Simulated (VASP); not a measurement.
Wanted: an ASE script for a VASP 6.6.1 run.

```yaml
Task: single point
Functional: PBE
Potentials_or_basis: VASP PAW PBE potentials, release 64 (W_sv, Ce, Mg)
Cutoff: 520 eV
k_mesh: 6 × 5 × 5
Occupations: gaussian, width 0.02 eV
Spin: collinear spin, ferromagnetic start
Starting_moments: "[0.0, 1.0, 0.0, 0.0, 0.0, 0.0, 0.0, 0.0] μB"
Further_INCAR_settings: ALGO = Fast; EDIFF = 1.00e-06; NBANDS = 33
```

The structure of CeMg6W lies in CeMg6W.xyz:

```xyz
8
Lattice="4.8596700000 0.0000000000 0.0000000000 0.0000000000 3.1842285000 5.7595695000 0.0000000000 -3.1842285000 5.7595695000" Properties=species:S:1:pos:R:3 pbc="T T T"
W      2.4298350000      0.0000000000      8.0368111272
Ce     0.0000000000      0.0000000000      9.2043564988
Mg     2.4298350000      0.0000000000      1.9929607958
Mg     2.4298350000     -1.5684745376      4.9034670895
Mg     2.4298350000      1.5684745376      4.9034670895
Mg     0.0000000000      0.0000000000      3.8657539336
Mg     0.0000000000     -1.5518847071      6.5848697328
Mg     0.0000000000      1.5518847071      6.5848697328
```

The cell comes from a database or a generator and needn't be the stable form of this composition.

These files were run (other wordings do the same):

run.py

```python
from ase.calculators.vasp import Vasp
from ase.dft.bandgap import bandgap
from ase.io import read

atoms = read('CeMg6W.xyz')
atoms.set_initial_magnetic_moments([0.0, 1.0, 0.0, 0.0, 0.0, 0.0, 0.0, 0.0])
calc = Vasp(
    directory='calc',
    xc='pbe',
    pp='PBE',
    setups={'base': 'minimal', 'W': '_sv'},
    prec='Accurate',
    encut=520,
    ediff=1e-06,
    ismear=0,
    sigma=0.02,
    lreal=False,
    lasph=True,
    nelm=150,
    algo='Fast',
    isif=2,
    lwave=False,
    lcharg=False,
    ispin=2,
    lorbit=11,
    lmaxmix=6,
    kpts=[6, 5, 5],
    gamma=True,
    nbands=33,
)
atoms.calc = calc

print('energy (eV):', atoms.get_potential_energy())
print('free energy (eV):', atoms.get_potential_energy(force_consistent=True))
print('forces (eV/A):')
print(atoms.get_forces())
print('stress (eV/A^3, Voigt):', atoms.get_stress())
print('Fermi level (eV):', calc.get_fermi_level())
print('moment (muB):', atoms.get_magnetic_moment())
print('site moments (muB):', atoms.get_magnetic_moments())
gap, top, bottom = bandgap(calc)
print('band gap (eV):', gap, 'from (spin, k, band)', top, 'to', bottom)
```

Potentials or basis: VASP PAW PBE potentials, release 64 (W_sv, Ce, Mg).

Launch:

```console
$ python run.py
```

Results of the run:

```yaml
Pressure: 0.0 GPa
Largest_force: 0.103 eV/Å
Band_gap_on_the_k_mesh: none (metal or under the smearing width)
Net_moment: 0.01 μB per cell
Valence_electrons_inside_the_program's_atomic_spheres: W 11.92; Ce 9.96; Mg 0.34, 0.37, 0.38
```

Caveat: the magnetic or orbital state may not be the lowest; without U or exact exchange the f levels are misplaced, which can close gaps and shift moments and volumes.

It took 37 min on 1 thread of Intel(R) Xeon(R) Platinum 8375C CPU @ 2.90GHz (Ice Lake), with other jobs on the host, peak memory 0.61 GiB.
